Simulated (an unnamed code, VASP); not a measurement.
# Cross-check of MoP between VASP and the unnamed code

Aim: how closely do two programs agree when they are given the same cell, functional and k mesh? The cell is taken from a series of runs on this material, whose earlier steps may have relaxed, scaled, displaced or heated it; both programs get it as it stands.

Method: plane waves, with VASP 6.6.1 beside it; PBE with D3(BJ), in the unnamed code.

**1. The structure**

Symmetry: P-6m2, No. 187, hexagonal system. Conventional cell: a = 3.198 Å, b = 3.198 Å, c = 3.176 Å, α = 90.00°, β = 90.00°, γ = 120.00°. Nearest to Mo lie 6 P at 2.44 Å. P has 6 Mo at 2.44 Å nearest. Farther neighbours are not listed.

**2. The unnamed code: relaxation of cell and atoms, PBE with D3(BJ)**

The unnamed code runs on its default PAW (the set named soft_2) files.

The relaxed volume is the usual yardstick between codes: in a stiff, nearly cubic crystal its relative difference is about their pressure difference at one cell divided by the bulk modulus.

input.yaml

```yaml
crystal:
  lattice:
    - [3.1983715221, 0.0, 0.0]
    - [-1.5991857611, 2.7698709889, 0.0]
    - [0.0, 0.0, 3.175617856]
  atoms:
    - { symbol: Mo, position: [0.0, 0.0, 0.0] }
    - { symbol: P, position: [0.3333333333, 0.6666666667, 0.5] }
kpoints:
  mp_grid: { grid: [18, 18, 16] }
hamiltonian:
  xc: pbe
  dispersion: d3bj
scf:
  occupations: { method: fermi_dirac, width: 0.15 }
output:
  forces: true
  stress: true
  eigenvalues: true
relax:
  adjacent_minimum: "off"
  f_tol: 0.001
  max_steps: 60
  cell: { stress_tol: 0.01 }
```

Launch:

```console
> dft run input.yaml --threads 4 --pin off --max-ram 14336MiB --backend cpu --events-out ev --progress --plain --runs-dir out
```

Numbers of over 12 decimals in the logs are rounded to 6 here.

Log:

```text
Engine: dft, aarch64-unknown-linux-gnu
Pseudopotentials: kind: paw
Pseudopotential: Mo, paw, valence charge 14, recommended cutoff 420 eV (normal), Mo.paw
Pseudopotential: P, paw, valence charge 5, recommended cutoff 420 eV (normal), P.paw
Functional definition: PBE
  parameter kappa = 0.804
  parameter beta = 0.066725
  exchange = pbe_x(kappa = kappa, mu = beta*pi^2/3)
  correlation = pbe_c(beta = beta)
Crystal: 2 atoms, lattice volume = 28.133 Å³
Basis set: ecut = 420 eV, 551 PW (Γ), exchange–correlation on 48×48×48 points (8 copies of the dense FFT grid, shifted against one another)
Bands: 14, of which v1, the nominal top of the filled ones, is band 10 counted from 1 (9 counted from 0)
Symmetry: 12 space group operations
Space group: P-6m2 (ITA 187), of the structure as read, at distance tolerance 3.0e-5 Å
k-points: 333 of 5184 (time reversal used)
Non-local potential: Mo, projectors of the file, l = 0: 3, l = 1: 2, l = 2: 2, l = 3: 1
Non-local potential: P, projectors of the file, l = 0: 2, l = 1: 2, l = 2: 2
PAW form: soft (Blöchl's): semilocal exchange-correlation on the pseudo side does not see the compensation charge
PAW one-centre angular grid: Mo, 590 points (default); XC on 64 Gauss nodes
PAW one-centre angular grid: P, 110 points (default); XC on 64 Gauss nodes
Initial density: superposition of atomic densities (neutral atoms: chi_scale 0, normalization atom), corrected by the library's trained network
Initial wavefunctions: pseudopotential atomic-orbital guess
Functional: x = pbe(κ = 0.804, μ = 0.219515), c = pbe(β = 0.066725)
SCF iter   1: F=—  HF=-5714.357840 eV  |F-HF|=—  |Δ(HF+E_count)|=         —  Δρ=6.71e-3  dr2=5.04e-3  ethr=1.77e-3  ⟨swp⟩=5.0  Hψ=27261  notcnv=0
preconditioner: auto → none  [metal: Δε(μ)=0.009 eV  Ē_g=8.973 eV  σ=0.150 eV  W_gap=0.02  n_scr=8 (ndim 8)  ℏωp=23.2 eV  f_vac=0.000  D(μ)=0.76/eV (n_scr^D=2)  sad-step TF]
SCF iter   2: F=—  HF=-5714.358986 eV  |F-HF|=—  |Δ(HF+E_count)|=   1.15e-3  Δρ=4.00e-3  dr2=2.20e-3  ethr=2.65e-5  ⟨swp⟩=1.1  Hψ=7344  notcnv=0
SCF iter   3: F=—  HF=-5714.359586 eV  |F-HF|=—  |Δ(HF+E_count)|=   6.01e-4  Δρ=3.29e-4  dr2=1.91e-5  ethr=1.16e-5  ⟨swp⟩=2.1  Hψ=6484  notcnv=0
SCF iter   4: F=—  HF=-5714.359585 eV  |F-HF|=—  |Δ(HF+E_count)|=   1.04e-6  Δρ=6.95e-5  dr2=7.38e-7  ethr=1.01e-7  ⟨swp⟩=2.0  Hψ=7611  notcnv=0
iter 5 did not close the SCF: its close was put off for the readings that it lacked (scf_convergence_deferred on its scf_iter line)
SCF iter   5: F=-5714.359586 eV  HF=-5714.359586 eV  |F-HF|=2.16e-9  |Δ(HF+E_count)|=   2.96e-7  Δρ=1.37e-5  dr2=3.42e-8  ethr=3.88e-9  ⟨swp⟩=2.7  Hψ=7432  notcnv=0
SCF iter   6: F=-5714.359586 eV  HF=-5714.359586 eV  |F-HF|=4.10e-10  |Δ(HF+E_count)|=   1.23e-8  Δρ=2.44e-6  dr2=1.17e-9  ethr=1.80e-10  ⟨swp⟩=2.3  Hψ=15956  notcnv=0
SCF 1 converged in 6 iterations: F = -5714.359586 eV  dr2 = 1.17e-9
  greatest PAW one-centre occupation: 0.998 electrons in one spin orbital (limit 2), on the Mo atom at site 0 (counted from 0), in its partial waves of l = 0
relax step   1: F+E_penalty+E_count = -5714.35958572 eV  Δ(F+E_penalty+E_count) = +0.000e0 eV  max|allowed force component| = 1.850e-17 eV/Å  Δτ_max = 0.0000 Å  P = +0.223 GPa  Ω = 28.133 Å³  (6 SCF iters, dr2 threshold 1.00e-7 eV, accepted)
[...]
relax step   3: F+E_penalty+E_count = -5714.35965117 eV  Δ(F+E_penalty+E_count) = -6.545e-5 eV  max|allowed force component| = 6.476e-17 eV/Å  Δτ_max = 0.0000 Å  P = +0.014 GPa  Ω = 28.167 Å³  energy of the carried Pulay correction = -7.788e-6 eV  (6 SCF iters, accepted)
[...]
relax step   4: F+E_penalty+E_count = -5714.35965093 eV  Δ(F+E_penalty+E_count) = +2.443e-7 eV  max|allowed force component| = 2.197e-17 eV/Å  Δτ_max = 0.0000 Å  P = +0.003 GPa  Ω = 28.168 Å³  energy of the carried Pulay correction = -8.116e-6 eV  (6 SCF iters, dr2 threshold 1.22e-9 eV, accepted)
[...]
relax step   5: F+E_penalty+E_count = -5714.35965943 eV  Δ(F+E_penalty+E_count) = -8.508e-6 eV  max|allowed force component| = 2.197e-17 eV/Å  Δτ_max = 0.0000 Å  P = +0.003 GPa  Ω = 28.168 Å³  stress off target by 4.62e-3 GPa  SCF on the basis re-selected at this cell (its energy is not comparable with the rows above)  (8 SCF iters)
basis re-selected at this cell: Δ(F+E_penalty+E_count) = -8.508e-6 eV, ΔP = +0.000 GPa vs the last step (what re-selecting the basis moved, of the pressure what is left beyond the Pulay correction that the steps carried, after the strain that the cell walked since its last selection, with what the two solves' SCF thresholds leave and, on support functions, any second-order correction that the steps lacked; it is no m [...]
SCF converged after 8 iterations
Free energy (F): -5714.359659 eV
Harris-Foulkes:  -5714.359659 eV  (|F-HF|=0.00e0)
Internal energy: -5714.302425 eV  (E = F + TS)
E sigma→0 (E₀):  -5714.331042 eV
Entropy (-TS):   -0.057234 eV (-28.617 meV/atom)
Fermi energy:    17.672906 eV
--- Per-component energies (eV) ---
  E_band       = -55.726243
  E_kinetic    = 518.905452
  E_local      = -1011.654285  (includes V_loc(G=0)·N_el)
  E_nonlocal   = 176.505638
  E_hartree    = 353.155531
  E_xc         = -248.055093
  E_vxc        = -293.952441  (∫ρ·V_xc dr)
  E_paw        = -3770.949689  (= ΣΔE_a)
  E_vpaw       = -151.841720  (= ΣTr[D̂ρ^β])
  E_aug_tail   = 0.000051  (compensation charges beyond the density's cutoff)
  E_ewald      = -1730.926997
  E_disp       = -1.283032  (pairwise vdW)
  E_smearing   = -0.057234  (= −TS)
  E_closure    = 0.000000  (closes the sum)
  Σ components = -5714.359659   (vs F -5714.359659, Δ=0.00e0)
--- Forces (eV/Å), atoms counted from 1 ---
  atom   1  Mo     0.00000000     0.00000000     0.00000000
  atom   2  P     -0.00000000     0.00000000     0.00000000
  max |Σ_I F_I| component: 1.78e-16 eV/Å
--- Stress (GPa, compression-positive) ---
        0.002477      -0.000000      -0.000000
       -0.000000       0.002477      -0.000000
       -0.000000      -0.000000       0.004625
  P = ⅓ Tr σ = 0.0032 GPa (0.032 kbar)
--- Band table (eV; the first three rows and the last of 333) ---
  k-point 0: bands = [... 6 lower, 14.2956, 14.2956, 16.9580, 17.9375, 17.9375, 21.8792, 21.8792, 23.2754]
  k-point 1: bands = [... 6 lower, 14.3261, 14.3261, 16.9206, 17.7638, 17.7638, 22.0247, 22.0247, 23.3277]
  k-point 2: bands = [... 6 lower, 14.4145, 14.4145, 16.8899, 17.3469, 17.3469, 22.2793, 22.2793, 23.4770]
  k-point 332: bands = [... 6 lower, 11.8847, 14.3974, 16.3036, 19.2515, 21.0962, 22.0000, 22.0055, 22.7145]
--- Relaxed structure (4 steps of the walk, 3 accepted, 1 SCFs on fresh bases) ---
  F+E_penalty+E_count = -5714.35965943 eV   max|allowed force component| = 2.197e-17 eV/Å   (the final SCF, on the basis selected at the relaxed cell)
  cell:  # Å, volume = 28.1679 Å³
    - [3.201680, 2.8897329108463232e-11, 0]
    - [-1.600840, 2.772737, 0]
    - [0, 0, 3.172981]
  atoms:
    - { symbol: Mo, position: [0, -3.700743415524895e-17, 0] }
    - { symbol: P, position: [0.333333, 0.666667, 0.5] }
```

It took 30 s on 4 threads of Arm Neoverse N1, shared host; peak memory 0.48 GiB.

**3. VASP: relaxation of cell and atoms, PBE with D3(BJ)**

The same cell, functional, mesh and smearing now go to VASP, with its own data sets.

Lines of VASP's logs that name or quote its potential files are left out.

INCAR

```
SYSTEM = MoP
PREC = Accurate
ENCUT = 500
EDIFF = 1E-07
NELM = 120
ISMEAR = -1
SIGMA = 0.15
LREAL = .FALSE.
ALGO = Normal
GGA = PE
IVDW = 12
NBANDS = 15
LASPH = .TRUE.
LORBIT = 11
LWAVE = .FALSE.
LCHARG = .FALSE.
ISIF = 3
IBRION = 2
NSW = 80
EDIFFG = -0.005
GGA_COMPAT = .FALSE.
NELMIN = 4
KPAR = 2
```

POSCAR

```
MoP
1.0
    3.1983720000      0.0000000000      0.0000000000
   -1.5991860000      2.7698710000      0.0000000000
    0.0000000000      0.0000000000      3.1756180000
Mo P
1 1
Direct
    0.0000000000      0.0000000000      0.0000000000
    0.3333333935      0.6666667870      0.5000000000
```

KPOINTS

```
Automatic mesh
0
Gamma
18 18 16
0 0 0
```

PAW data sets: Mo_sv and P (PBE family, release 64).

Launch:

```console
> mpirun -np 2 vasp_std
```

Log:

```text
[banner, memory and clock lines left out]
running    2 mpi-ranks, on    1 nodes
 distrk:  each k-point on    1 cores,    2 groups
 distr:  one band on    1 cores,    1 groups

 POSCAR found type information on POSCAR MoP
 POSCAR found :  2 types and       2 ions
 LDA part: xc-table for (Slater+PW92), standard interpolation
 POSCAR, INCAR and KPOINTS ok, starting setup
 FFT: planning ... GRIDC
 FFT: planning ... GRID_SOFT
 FFT: planning ... GRID
 WAVECAR not read
 entering main loop
       N       E                     dE             d eps       ncg     rms          rms(c)
DAV:   1     0.115498826179E+03    0.11550E+03   -0.98463E+03 10006   0.117E+03
DAV:   2    -0.163256758294E+02   -0.13182E+03   -0.12881E+03 12412   0.323E+02
DAV:   3    -0.186566053921E+02   -0.23309E+01   -0.23190E+01 12041   0.415E+01
DAV:   4    -0.186674749273E+02   -0.10870E-01   -0.10868E-01 12279   0.323E+00
DAV:   5    -0.186675660417E+02   -0.91114E-04   -0.91112E-04 12125   0.280E-01    0.227E+01
DAV:   6    -0.177204791937E+02    0.94709E+00   -0.40164E+00 11026   0.170E+01    0.555E+00
DAV:   7    -0.176857243519E+02    0.34755E-01   -0.18834E-01 10228   0.376E+00    0.415E+00
DAV:   8    -0.176755415219E+02    0.10183E-01   -0.27759E-02 12867   0.138E+00    0.303E-01
DAV:   9    -0.176754945988E+02    0.46923E-04   -0.60317E-04 10844   0.227E-01    0.181E-01
DAV:  10    -0.176755263483E+02   -0.31749E-04   -0.21077E-04 12454   0.140E-01    0.269E-02
DAV:  11    -0.176755261989E+02    0.14944E-06   -0.15682E-05 11005   0.381E-02    0.175E-02
DAV:  12    -0.176755259254E+02    0.27346E-06   -0.91824E-07 12293   0.768E-03    0.144E-03
DAV:  13    -0.176755257662E+02    0.15916E-06   -0.36000E-08  5933   0.181E-03    0.908E-04
DAV:  14    -0.176755257593E+02    0.69244E-08   -0.51510E-09  5373   0.630E-04
   1 F= -.18959860E+02 E0= -.18931388E+02  d E =-.189599E+02
[...]
2 F= -.18959804E+02 E0= -.18931060E+02  d E =0.564662E-04
[...]
3 F= -.18959944E+02 E0= -.18931355E+02  d E =-.837735E-04
[...]
4 F= -.18959966E+02 E0= -.18931338E+02  d E =-.217170E-04
 trial-energy change:   -0.000022  1 .order   -0.000021   -0.000065    0.000023
 step:   0.6633(harm=  0.6545)  dis= 0.00000  next Energy=   -18.959969 (dE=-0.246E-04)
 bond charge predicted
       N       E                     dE             d eps       ncg     rms          rms(c)
DAV:   1    -0.176779959069E+02   -0.11060E-03   -0.61503E-04 10193   0.241E-01    0.254E-02
DAV:   2    -0.176779843507E+02    0.11556E-04   -0.21256E-05 11390   0.398E-02    0.102E-02
DAV:   3    -0.176779814164E+02    0.29343E-05   -0.48439E-06 12230   0.186E-02    0.299E-03
DAV:   4    -0.176779812024E+02    0.21401E-06   -0.35986E-07 11240   0.515E-03    0.100E-03
DAV:   5    -0.176779811279E+02    0.74466E-07   -0.21440E-08  5254   0.119E-03
   5 F= -.18959968E+02 E0= -.18931351E+02  d E =-.244333E-04
 curvature:  -0.38 expect dE=-0.154E-06 dE for cont linesearch -0.491E-08
 trial: gam= 0.04370 g(F)=  0.280E-42 g(S)=  0.406E-06 ort =-0.105E-05 (trialstep = 0.842E+00)
 search vector abs. value=  0.476E-06
 reached required accuracy - stopping structural energy minimisation
```

Hardware: 2 MPI ranks of Intel Xeon Platinum 8488C (Sapphire Rapids), shared host.

From OUTCAR (step 3):

```text
ion  position               nearest neighbor table
   1  0.000  0.000  0.000-   2 2.44   2 2.44   2 2.44   2 2.44   2 2.44   2 2.44
   2  0.333  0.667  0.500-   1 2.44   1 2.44   1 2.44   1 2.44   1 2.44   1 2.44

  LATTYP: Found a hexagonal cell.
 ALAT       =     3.1983720000
 C/A-ratio  =     0.9928857556

 Subroutine GETGRP returns: Found 12 space group operations
 (whereof 12 operations were pure point group operations)

The static configuration has the point symmetry D_3h.

 Found    333 irreducible k-points:

   k-points           NKPTS =    333   k-points in BZ     NKDIM =    333   number of bands    NBANDS=     15

   dimension x,y,z NGX =    24 NGY =   24 NGZ =   24
   dimension x,y,z NGXF=    48 NGYF=   48 NGZF=   48

   ENCUT  =  500.0 eV  36.75 Ry    6.06 a.u.   5.83  5.83  5.79*2*pi/ulx,y,z

   NELECT =      19.0000    total number of electrons

 k-points in reciprocal lattice and weights: Automatic mesh
   0.00000000  0.00000000  0.00000000       0.000
   0.05555556  0.00000000  0.00000000       0.001
   0.11111111  0.00000000  0.00000000       0.001
   0.16666667  0.00000000  0.00000000       0.001
   0.22222222  0.00000000  0.00000000       0.001
   0.27777778  0.00000000  0.00000000       0.001
   0.33333333  0.00000000  0.00000000       0.001
   0.38888889 -0.00000000  0.00000000       0.001
   0.44444444  0.00000000  0.00000000       0.001
[...]
0.33333333  0.27777778  0.50000000       0.002
   0.33333333  0.33333333  0.50000000       0.000

 Edisp (eV)   -1.28208

 average (electrostatic) potential at core
       1 -69.6483       2 -77.0618

 E-fermi :  12.2239

 k-point     1 :       0.0000    0.0000    0.0000
  band No.  band energies     occupation
    ...
      5      -1.8458      2.00000
      6       7.9129      2.00000
      7       8.8457      2.00000
      8       8.8457      2.00000
      9      11.5080      1.98322
     10      12.4895      0.29083
     11      12.4895      0.29082
     12      16.4277      0.00000
     13      16.4277      0.00000
     14      17.8346      0.00000
    ...

 k-point     2 :       0.0556    0.0000    0.0000
  band No.  band energies     occupation
    ...
      5      -1.7873      2.00000
      6       7.8938      2.00000
      7       8.7806      2.00000
      8       8.8965      2.00000
      9      11.1159      1.99876
     10      12.4651      0.33365
     11      12.9265      0.01830
     12      16.1626      0.00000
     13      16.3066      0.00000
     14      18.0484      0.00000
    ...

 k-point     3 :       0.1111    0.0000    0.0000
  band No.  band energies     occupation
    ...
      5      -1.6148      2.00000
      6       7.7634      2.00000
      7       8.6838      2.00000
      8       9.0458      2.00000
      9      10.5044      1.99998
     10      12.3959      0.48219
     11      13.6666      0.00013
     12      15.5396      0.00000
     13      15.9973      0.00000
     14      18.5836      0.00000
    ...

 Edisp (eV)   -1.28199

  Total       0.00227     0.00227     0.00255     0.00000    -0.00000    -0.00000
  in kB       0.12917     0.12917     0.14514     0.00000    -0.00000    -0.00000
  external pressure =        0.13 kB  Pullay stress =        0.00 kB

  energy-cutoff  :      500.00
  volume of cell :       28.18
      direct lattice vectors                 reciprocal lattice vectors
     3.202384811 -0.000000000  0.000000000     0.312267282  0.180287625 -0.000000000
    -1.601192406  2.773346195 -0.000000000     0.000000000  0.360575251 -0.000000000
     0.000000000  0.000000000  3.173333194     0.000000000  0.000000000  0.315126064

 POSITION                                       TOTAL-FORCE (eV/Angst)
 -----------------------------------------------------------------------------------
      0.00000     -0.00000      0.00000         0.000000     -0.000000      0.000000
      0.00000      1.84890      1.58667        -0.000000      0.000000      0.000000
 -----------------------------------------------------------------------------------
    total drift:                               -0.000000     -0.000048     -0.000000

  FREE ENERGIE OF THE ION-ELECTRON SYSTEM (eV)
  ---------------------------------------------------
  free  energy   TOTEN  =       -18.9599684861 eV

  energy  without entropy=      -18.9027335443  energy(sigma->0) =      -18.93135102

 reached required accuracy - stopping structural energy minimisation

 total charge
# of ion       s       p       d       tot
------------------------------------------
    1        2.278   6.201   4.155  12.634
    2        1.014   1.525   0.000   2.540
--------------------------------------------------
tot          3.292   7.727   4.155  15.174

[... 3 further parts left out ...]
```

CONTCAR:

```
MoP
   1.00000000000000
     3.2023848110873887   -0.0000000000000000    0.0000000000000000
    -1.6011924055436944    2.7733461948259652   -0.0000000000000000
     0.0000000000000000    0.0000000000000000    3.1733331939181260
  Mo              P
     1     1
Direct
     0.0000000000000000    0.0000000000000000    0.0000000000000000
     0.3333333934999985    0.6666667869999969    0.5000000000000000
```

**4. Comparison**

Known differences besides the potentials themselves: the cutoff is 420 eV in the unnamed code and 500 eV in VASP; the unnamed code adds a Pulay correction to the stress that steers its cell, VASP none. Total energies have different zeros and are not compared.

Compared:

```csv
quantity,unnamed code,VASP,difference
volume (Å³),28.17,28.18,-0.06 %
"edge a after relaxation, in the typed setting (Å)",3.202,3.202,-0.02 %
"edge c after relaxation, in the typed setting (Å)",3.173,3.173,-0.01 %
```

**5. Results**

```json
{
 "difference in volume (relaxation of cell and atoms, PBE with D3(BJ))": "-0.055 %"
}
```

What this shows: The difference in volume is -0.055 % (relaxation of cell and atoms, PBE with D3(BJ)), within the 1.2 % picked in this series as the mark of a large difference, as far as the stopping tolerances let one tell. How closely two codes agree says nothing of how well the functional describes the real material.

[Lines on the potential files, build, host, timing and source positions are cut from VASP's logs without a mark.]

[Logs are printed without paths, hosts, clocks, repeated set-up lines and the standing remarks that a program may print on its own settings, such as how far it seeks lower states.]

[Hosts, paths, dates, database ids (printed as entryN), source tags and the programs' standing remarks are cut or masked in the printed files.]

[VASP runs that did not converge can be left out without a line of their own.]
